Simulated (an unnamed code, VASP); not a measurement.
**Ca2Si (Fm-3m) in two plane-wave programs**

Aim: how closely do two programs agree when they are given the same cell, functional and k mesh? The cell is taken from a series of runs on this material, whose earlier steps may have relaxed, scaled, displaced or heated it; both programs get it as it stands.

Method: plane waves, with VASP 6.6.1 beside it; PBEsol, in the unnamed code.

## Step 1: The structure

The structure is cubic, space group Fm-3m (No. 225). Conventional cell: a = 7.170 Å, b = 7.170 Å, c = 7.170 Å, α = 90.00°, β = 90.00°, γ = 90.00°. Ca has 4 Si at 3.10 Å nearest. Si has 8 Ca at 3.10 Å nearest. Farther neighbours are not listed.

## Step 2: unnamed code: relaxation of cell and atoms, PBEsol

The unnamed code runs on its PAW soft_1 files.

The relaxed volume is the usual yardstick between codes: in a stiff, nearly cubic crystal its relative difference is about their pressure difference at one cell divided by the bulk modulus.

File input.yaml:

```yaml
crystal:
  lattice:
    - [0.0, 3.5852328, 3.5852328]
    - [3.5852328, 0.0, 3.5852328]
    - [3.5852328, 3.5852328, 0.0]
  atoms:
    - { symbol: Ca, position: [0.75, 0.75, 0.75] }
    - { symbol: Ca, position: [0.25, 0.25, 0.25] }
    - { symbol: Si, position: [0.0, 0.0, 0.0] }
basis:
  ecutwfc: 420
  xc_grid: 2
hamiltonian:
  xc: pbesol
  pseudopotentials: { kind: paw, paw: { folder: soft_1 }, xc_functional: pbe }
kpoints:
  mp_grid: { grid: [7, 7, 7] }
scf:
  occupations: { method: fermi_dirac, width: 0.01 }
  max_iter: 150
output:
  forces: true
  stress: true
relax:
  f_tol: 0.01
  max_steps: 60
  cell: {}
checkpoint:
  write: "../pbesol.run"
  compress: false
  write_wavefunctions: false
  write_every: 100000
```

On the command line:

```console
> dft run input.yaml --threads 4 --pin off --max-ram 15073MiB --backend cpu --events-out ev --progress --plain --runs-dir out
```

Numbers of over 12 decimals in the logs are rounded to 6 here.

The program printed:

```text
Engine: dft, aarch64-unknown-linux-gnu
Pseudopotentials: kind: paw
Pseudopotential: Ca, paw, valence charge 10, recommended cutoff 420 eV (normal), soft_1/Ca.paw
Pseudopotential: Si, paw, valence charge 4, recommended cutoff 420 eV (normal), soft_1/Si.paw
Functional definition: PBEsol
  exchange = pbesol_x
  correlation = pbesol_c
Crystal: 3 atoms, lattice volume = 92.168 Å³
Basis set: ecut = 420 eV, 1807 PW (Γ), exchange–correlation on 72×72×72 points (8 copies of the dense FFT grid, shifted against one another)
Bands: 16, of which v1, the nominal top of the filled ones, is band 12 counted from 1 (11 counted from 0)
Symmetry: 48 space group operations
Space group: Fm-3m (ITA 225), of the structure as read, at distance tolerance 4.5e-5 Å
k-points: 20 of 343
Non-local potential: Ca, projectors of the file, l = 0: 3, l = 1: 2, l = 2: 2
Non-local potential: Si, projectors of the file, l = 0: 2, l = 1: 2, l = 2: 1
PAW form: soft (Blöchl's): semilocal exchange-correlation on the pseudo side does not see the compensation charge
PAW frozen core: Ca, regenerated for the run's functional, and the local potential with it (the file was generated under x = pbe(κ = 0.804, μ = 0.219515), c = pbe(β = 0.066725))
PAW frozen core: Si, regenerated for the run's functional, and the local potential with it (the file was generated under x = pbe(κ = 0.804, μ = 0.219515), c = pbe(β = 0.066725))
PAW one-centre angular grid: Ca, 110 points (default); XC on 64 Gauss nodes
PAW one-centre angular grid: Si, 110 points (default); XC on 64 Gauss nodes
Initial density: superposition of atomic densities (chi_scale 0.1, normalization cell, long waves kept (reshape's long-wave potential 0.00 eV rms))
Initial wavefunctions: pseudopotential atomic-orbital guess
Functional: x = pbesol(κ = 0.804, μ = 0.123457), c = pbesol(β = 0.046)
SCF iter   1: F=—  HF=-4210.601918 eV  |F-HF|=—  |Δ(HF+E_count)|=         —  Δρ=2.25e-2  dr2=1.09e0  ethr=3.10e-3  ⟨swp⟩=7.4  Hψ=2010  notcnv=0
preconditioner: auto → none  [insulator: Δε(μ)=1.124 eV  Ē_g=4.754 eV  σ=0.010 eV  W_gap=1.00  n_scr=14 (ndim 8)  ℏωp=10.9 eV  f_vac=0.000  D(μ)=0.00/eV (n_scr^D=0)  ε∞_Penn≈6.3]
SCF iter   2: F=—  HF=-4210.343803 eV  |F-HF|=—  |Δ(HF+E_count)|=   2.58e-1  Δρ=1.04e-2  dr2=1.24e-1  ethr=3.10e-3  ⟨swp⟩=2.1  Hψ=626  notcnv=0
SCF iter   3: F=—  HF=-4210.323363 eV  |F-HF|=—  |Δ(HF+E_count)|=   2.04e-2  Δρ=4.73e-3  dr2=2.91e-2  ethr=5.18e-4  ⟨swp⟩=2.9  Hψ=511  notcnv=0
SCF iter   4: F=—  HF=-4210.321186 eV  |F-HF|=—  |Δ(HF+E_count)|=   2.18e-3  Δρ=8.53e-4  dr2=4.51e-4  ethr=1.21e-4  ⟨swp⟩=2.0  Hψ=475  notcnv=0
SCF iter   5: F=—  HF=-4210.321410 eV  |F-HF|=—  |Δ(HF+E_count)|=   2.24e-4  Δρ=1.30e-4  dr2=1.20e-5  ethr=1.88e-6  ⟨swp⟩=2.0  Hψ=468  notcnv=0
SCF iter   6: F=—  HF=-4210.321425 eV  |F-HF|=—  |Δ(HF+E_count)|=   1.53e-5  Δρ=1.20e-5  dr2=2.64e-7  ethr=5.01e-8  ⟨swp⟩=3.0  Hψ=560  notcnv=0
SCF iter   7: F=-4210.321425 eV  HF=-4210.321425 eV  |F-HF|=3.25e-10  |Δ(HF+E_count)|=   6.19e-8  Δρ=8.01e-7  dr2=3.53e-10  ethr=4.17e-10  ⟨swp⟩=4.5  Hψ=978  notcnv=0
SCF 1 converged in 7 iterations: F = -4210.321425 eV  dr2 = 3.53e-10
  greatest PAW one-centre occupation: 0.995 electrons in one spin orbital (limit 2), on the Ca atom at site 1 (counted from 0), in its partial waves of l = 0
relax step   1: F+E_penalty+E_count = -4210.32142536 eV  Δ(F+E_penalty+E_count) = +0.000e0 eV  max|allowed force component| = 3.392e-17 eV/Å  Δτ_max = 0.0000 Å  P = -1.216 GPa  Ω = 92.168 Å³  (7 SCF iters, dr2 threshold 1.00e-7 eV, accepted)
[...]
relax step   2: F+E_penalty+E_count = -4210.33319170 eV  Δ(F+E_penalty+E_count) = -1.177e-2 eV  max|allowed force component| = 1.079e-16 eV/Å  Δτ_max = 0.0000 Å  P = +0.029 GPa  Ω = 89.085 Å³  energy of the carried Pulay correction = +9.694e-6 eV  (5 SCF iters, dr2 threshold 3.00e-7 eV, accepted)
[...]
relax step   3: F+E_penalty+E_count = -4210.33318166 eV  Δ(F+E_penalty+E_count) = +1.004e-5 eV  max|allowed force component| = 1.234e-16 eV/Å  Δτ_max = 0.0000 Å  P = +0.029 GPa  Ω = 89.085 Å³  stress off target by 2.88e-2 GPa  SCF on the basis re-selected at this cell (its energy is not comparable with the rows above)  (4 SCF iters)
basis re-selected at this cell: Δ(F+E_penalty+E_count) = +1.004e-5 eV, ΔP = +0.000 GPa vs the last step (what re-selecting the basis moved, of the pressure what is left beyond the Pulay correction that the steps carried, after the strain that the cell walked since its last selection, with what the two solves' SCF thresholds leave and, on support functions, any second-order correction that the steps lacked; it is no m [...]
SCF converged after 4 iterations
Free energy (F): -4210.333182 eV
Harris-Foulkes:  -4210.333182 eV  (|F-HF|=1.82e-12)
Internal energy: -4210.333182 eV  (E = F + TS)
E sigma→0 (E₀):  -4210.333182 eV
Fermi energy:    5.574707 eV
--- Per-component energies (eV) ---
  E_band       = -308.001353
  E_kinetic    = 546.505253
  E_local      = -1673.042517  (includes V_loc(G=0)·N_el)
  E_nonlocal   = 205.263313
  E_hartree    = 560.886495
  E_xc         = -307.867367
  E_vxc        = -362.169910  (∫ρ·V_xc dr)
  E_paw        = -2184.982372  (= ΣΔE_a)
  E_vpaw       = -146.330471  (= ΣTr[D̂ρ^β])
  E_aug_tail   = 0.000029  (compensation charges beyond the density's cutoff)
  E_ewald      = -1357.365166
  E_core_change = 0.269150  (= ΣΔE_core)
  E_smearing   = -0.000000  (= −TS)
  E_closure    = -0.000000  (closes the sum)
  Σ components = -4210.333182   (vs F -4210.333182, Δ=0.00e0)
--- Forces (eV/Å), atoms counted from 1 ---
  atom   1  Ca    -0.00000000     0.00000000    -0.00000000
  atom   2  Ca     0.00000000    -0.00000000     0.00000000
  atom   3  Si     0.00000000     0.00000000     0.00000000
  max |Σ_I F_I| component: 1.85e-17 eV/Å
--- Stress (GPa, compression-positive) ---
        0.028775      -0.000000      -0.000000
       -0.000000       0.028775      -0.000000
       -0.000000       0.000000       0.028775
  P = ⅓ Tr σ = 0.0288 GPa (0.288 kbar)
--- Relaxed structure (2 steps of the walk, 2 accepted, 1 SCFs on fresh bases) ---
  F+E_penalty+E_count = -4210.33318166 eV   max|allowed force component| = 1.234e-16 eV/Å   (the final SCF, on the basis selected at the relaxed cell)
  cell:  # Å, volume = 89.0854 Å³
    - [0, 3.544804, 3.544804]
    - [3.544804, 0, 3.544804]
    - [3.544804, 3.544804, 0]
  atoms:
    - { symbol: Ca, position: [0.75, 0.75, 0.75] }
    - { symbol: Ca, position: [0.25, 0.25, 0.25] }
    - { symbol: Si, position: [0, 0, 0] }
```

It took 2.1 s on 4 threads of Arm Neoverse V1, shared host; peak memory 0.35 GiB.

Reading the cycles: dr2 is the Hartree energy of the density residual (eV), the measure of convergence; HF is the Harris–Foulkes estimate of the energy, which meets the free energy F at convergence.

## Step 3: VASP: relaxation of cell and atoms, PBEsol

The same cell, functional, mesh and smearing now go to VASP, with its own data sets.

Lines of VASP's logs that name or quote its potential files are left out.

File INCAR:

```
PREC = Accurate
ENCUT = 600
EDIFF = 1E-6
ISMEAR = -1
SIGMA = 0.01
LREAL = False
LASPH = True
NELM = 100
ALGO = Normal
ISIF = 3
LWAVE = False
LCHARG = False
GGA = PS
IBRION = 2
NSW = 80
EDIFFG = -0.01
```

File POSCAR:

```
Ca2Si
1.0
    0.0000000000      3.5852328000      3.5852328000
    3.5852328000      0.0000000000      3.5852328000
    3.5852328000      3.5852328000      0.0000000000
Ca Si
2 1
Direct
    0.7500000000      0.7500000000      0.7500000000
    0.2500000000      0.2500000000      0.2500000000
    0.0000000000      0.0000000000      0.0000000000
```

File KPOINTS:

```
Automatic mesh
0
Gamma
  7 7 7
```

Potentials, in the order of the species: Ca_sv and Si (PBE family, release 64).

On the command line:

```console
> mpirun -np 1 vasp_std > vasp.out
```

The program printed:

```text
[banner, memory and clock lines left out]
POSCAR found type information on POSCAR CaSi
 POSCAR found :  2 types and       3 ions
|                                                                             |
|                                                                             |
|     You enforced a specific xc type in the INCAR file but a different       |
|     [... a line on the potential file left out ...]
|     I HOPE YOU KNOW WHAT YOU ARE DOING!                                     |
|                                                                             |

 LDA part: xc-table for (Slater+PW92), standard interpolation
 POSCAR, INCAR and KPOINTS ok, starting setup
 FFT: planning ... GRIDC
 FFT: planning ... GRID_SOFT
 FFT: planning ... GRID
 WAVECAR not read
 entering main loop
N       E                     dE             d eps       ncg     rms          rms(c)
DAV:   1     0.196800265519E+03    0.19680E+03   -0.12561E+04   640   0.149E+03
DAV:   2     0.745344496897E+00   -0.19605E+03   -0.19405E+03   672   0.386E+02
DAV:   3    -0.114672130794E+02   -0.12213E+02   -0.12145E+02  1248   0.730E+01
DAV:   4    -0.120011149462E+02   -0.53390E+00   -0.53383E+00   952   0.153E+01
DAV:   5    -0.120298150367E+02   -0.28700E-01   -0.28700E-01  1104   0.231E+00    0.553E+00
DAV:   6    -0.114449696902E+02    0.58485E+00   -0.17942E+00   848   0.408E+00    0.304E+00
DAV:   7    -0.113715838595E+02    0.73386E-01   -0.43054E-01   920   0.266E+00    0.961E-01
DAV:   8    -0.113660358887E+02    0.55480E-02   -0.44024E-02   840   0.141E+00    0.193E-01
DAV:   9    -0.113655218405E+02    0.51405E-03   -0.48025E-03  1008   0.362E-01    0.140E-01
DAV:  10    -0.113656105599E+02   -0.88719E-04   -0.45563E-04  1048   0.181E-01    0.354E-02
DAV:  11    -0.113655937294E+02    0.16830E-04   -0.60973E-05   936   0.717E-02    0.156E-02
DAV:  12    -0.113655903228E+02    0.34066E-05   -0.37608E-05  1072   0.404E-02    0.189E-03
DAV:  13    -0.113655905928E+02   -0.27002E-06   -0.24624E-06   728   0.881E-03
   1 F= -.11365591E+02 E0= -.11365591E+02  d E =-.113656E+02
       N       E                     dE             d eps       ncg     rms          rms(c)
DAV:   1    -0.114961181444E+02   -0.13053E+00   -0.39438E+00   800   0.214E+01    0.199E+00
DAV:   2    -0.114114912064E+02    0.84627E-01   -0.38562E-01   984   0.568E+00    0.132E+00
DAV:   3    -0.113750934162E+02    0.36398E-01   -0.28602E-01  1152   0.464E+00    0.548E-01
DAV:   4    -0.113731813430E+02    0.19121E-02   -0.39219E-02   992   0.172E+00    0.195E-01
DAV:   5    -0.113747500825E+02   -0.15687E-02   -0.20488E-03  1048   0.281E-01    0.107E-01
DAV:   6    -0.113749782280E+02   -0.22815E-03   -0.12225E-04  1024   0.913E-02    0.728E-02
DAV:   7    -0.113752756140E+02   -0.29739E-03   -0.50425E-04  1072   0.146E-01    0.787E-03
DAV:   8    -0.113752760178E+02   -0.40384E-06   -0.11232E-05  1024   0.280E-02    0.263E-03
DAV:   9    -0.113752756776E+02    0.34025E-06   -0.81559E-07   640   0.612E-03
   2 F= -.11375276E+02 E0= -.11375276E+02  d E =-.968508E-02
[... lines that VASP prints between these steps are left out, but for these:]
 reached required accuracy - stopping structural energy minimisation
```

From OUTCAR (step 3):

```text
 ion  position               nearest neighbor table
   1  0.750  0.750  0.750-   3 3.10   3 3.10   3 3.10   3 3.10
   2  0.250  0.250  0.250-   3 3.10   3 3.10   3 3.10   3 3.10
   3  0.000  0.000  0.000-   1 3.10   1 3.10   1 3.10   1 3.10   2 3.10   2 3.10   2 3.10   2 3.10

----------------------------------------------------------------------------------------

  volume of cell :      92.1684

  direct lattice vectors                    reciprocal lattice vectors
     0.000000000  3.585232800  3.585232800    -0.139460958  0.139460958  0.139460958
     3.585232800  0.000000000  3.585232800     0.139460958 -0.139460958  0.139460958
     3.585232800  3.585232800  0.000000000     0.139460958  0.139460958 -0.139460958

 Following reciprocal coordinates:
            Coordinates               Weight
  0.000000  0.000000  0.000000      1.000000
  0.142857  0.000000  0.000000      8.000000
  0.285714  0.000000  0.000000      8.000000
  0.428571  0.000000  0.000000      8.000000
  0.142857  0.142857  0.000000      6.000000
  0.285714  0.142857  0.000000     24.000000
  0.428571  0.142857  0.000000     24.000000
 -0.428571  0.142857  0.000000     24.000000
 -0.285714  0.142857  0.000000     24.000000
 -0.142857  0.142857  0.000000     12.000000
  0.285714  0.285714  0.000000      6.000000
  0.428571  0.285714  0.000000     24.000000
 -0.428571  0.285714  0.000000     24.000000
 -0.285714  0.285714  0.000000     12.000000
  0.428571  0.428571  0.000000      6.000000
 -0.428571  0.428571  0.000000     12.000000
  0.428571  0.285714  0.142857     24.000000
 -0.428571  0.285714  0.142857     48.000000
 -0.428571  0.428571  0.142857     24.000000
 -0.285714  0.428571  0.142857     24.000000
   k-points           NKPTS =     20   k-points in BZ     NKDIM =     20   number of bands    NBANDS=     16
   number of dos      NEDOS =    301   number of ions     NIONS =      3
   total plane-waves  NPLWV =  74088
[...]
12       2.2787      2.00000
     13       4.1856      0.00000
     14       4.8903      0.00000
     15       5.2711      0.00000
     16       5.6303      0.00000

 k-point     9 :      -0.2857    0.1429    0.0000
  band No.  band energies     occupation
      1     -37.9736      2.00000
      2     -37.9508      2.00000
      3     -19.1616      2.00000
      4     -19.0879      2.00000
      5     -19.0821      2.00000
      6     -19.0718      2.00000
      7     -19.0640      2.00000
      8     -18.9886      2.00000
      9      -3.6647      2.00000
     10       0.7318      2.00000
     11       1.9218      2.00000
     12       2.2035      2.00000
     13       4.3039      0.00000
     14       4.5976      0.00000
     15       5.4767      0.00000
     16       5.7975      0.00000

 k-point    10 :      -0.1429    0.1429    0.0000
  band No.  band energies     occupation
      1     -37.9814      2.00000
      2     -37.9433      2.00000
      3     -19.1591      2.00000
      4     -19.1193      2.00000
      5     -19.1156      2.00000
      6     -19.0333      2.00000
      7     -19.0282      2.00000
      8     -18.9860      2.00000
      9      -3.9569      2.00000
     10       1.1211      2.00000
     11       1.9871      2.00000
     12       2.0722      2.00000
     13       4.3102      0.00000
     14       4.3300      0.00000
     15       5.5556      0.00000
     16       6.2097      0.00000

 k-point    11 :       0.2857    0.2857    0.0000
  band No.  band energies     occupation
      1     -37.9773      2.00000
      2     -37.9471      2.00000
      3     -19.1656      2.00000
      4     -19.1656      2.00000
      5     -19.1273      2.00000
      6     -19.0311      2.00000
      7     -18.9813      2.00000
      8     -18.9813      2.00000
      9      -3.7084      2.00000
     10       0.7244      2.00000
     11       2.1833      2.00000
     12       2.1833      2.00000
     13       3.6304      0.00000
     14       4.6345      0.00000
     15       4.9295      0.00000
     16       6.3753      0.00000

------------------------ aborting loop because EDIFF is reached ----------------------------------------

  FORCE on cell =-STRESS in cart. coord.  units (eV):
  Direction    XX          YY          ZZ          XY          YZ          ZX
  --------------------------------------------------------------------------------------
  augment    44.17296    44.17296    44.17296    -0.00000    -0.00000    -0.00000
  -------------------------------------------------------------------------------------
  Total        0.0164118      0.0164118      0.0164118     -0.0000000      0.0000000      0.0000000
  in kB        0.2942133      0.2942133      0.2942133     -0.0000000      0.0000000      0.0000000
  external PRESSURE =       0.2942133 kB  Pullay stress =       0.0000000 kB

 VOLUME and BASIS-vectors are now :
 -----------------------------------------------------------------------------
  energy-cutoff  :      600.00
  volume of cell :       89.37
      direct lattice vectors                 reciprocal lattice vectors
    -0.000000000  3.548609810  3.548609810    -0.140900247  0.140900247  0.140900247
     3.548609810  0.000000000  3.548609810     0.140900247 -0.140900247  0.140900247
     3.548609810  3.548609810  0.000000000     0.140900247  0.140900247 -0.140900247

 POSITION                                       TOTAL-FORCE (eV/Angst)
 -----------------------------------------------------------------------------------
      5.32291      5.32291      5.32291        -0.000000     -0.000000     -0.000000
      1.77430      1.77430      1.77430         0.000000      0.000000      0.000000
      3.54861      0.00000      3.54861         0.000000     -0.000000     -0.000000
 -----------------------------------------------------------------------------------
    total drift:                               -0.000000     -0.000000     -0.000000

  FREE ENERGIE OF THE ION-ELECTRON SYSTEM (eV)
  ---------------------------------------------------
  free  energy   TOTEN  =       -11.3752756776 eV

  energy  without entropy=      -11.3752756776  energy(sigma->0) =      -11.37527568

 reached required accuracy - stopping structural energy minimisation

[... 9 further parts left out ...]
```

CONTCAR:

```
Ca2Si
   1.00000000000000
    -0.0000000000000000    3.5486098100070294    3.5486098100070294
     3.5486098100070294    0.0000000000000000    3.5486098100070294
     3.5486098100070294    3.5486098100070294    0.0000000000000000
  Ca              Si
     2     1
Direct
     0.7500000000000000    0.7500000000000000    0.7500000000000000
     0.2500000000000000    0.2500000000000000    0.2500000000000000
     0.0000000000000000    1.0000000000000000    0.0000000000000000
```

## Step 4: Comparison

Known differences besides the potentials themselves: the cutoff is 420 eV in the unnamed code and 600 eV in VASP; the unnamed code makes its cores anew for this functional, VASP keeps those of its PBE data sets; the unnamed code adds a Pulay correction to the stress that steers its cell, VASP none. Total energies have different zeros and are not compared.

Compared:

| quantity | unnamed code | VASP | difference |
| --- | --- | --- | --- |
| volume (Å³) | 89.09 | 89.37 | -0.32 % |
| edge a after relaxation, in the typed setting (Å) | 5.013 | 5.019 | -0.11 % |

## Step 5: What came out

```yaml
difference_in_volume_relaxation_of_cell_and_atoms_pbesol: -0.32 %
```

In words: The difference in volume is -0.32 % (relaxation of cell and atoms, PBEsol), within the 1.2 % picked in this series as the mark of a large difference, as far as the stopping tolerances let one tell. Such differences can come from data sets, numerical settings and the points named under the comparisons, not from the functional's error against experiment.

[Lines on the potential files, build, host, timing and source positions are cut from VASP's logs without a mark.]

[Logs are printed without paths, hosts, clocks, repeated set-up lines and the standing remarks that a program may print on its own settings, such as how far it seeks lower states.]

[Hosts, paths, dates, database ids (printed as entryN), source tags and the programs' standing remarks are cut or masked in the printed files.]

[VASP runs that did not converge can be left out without a line of their own.]
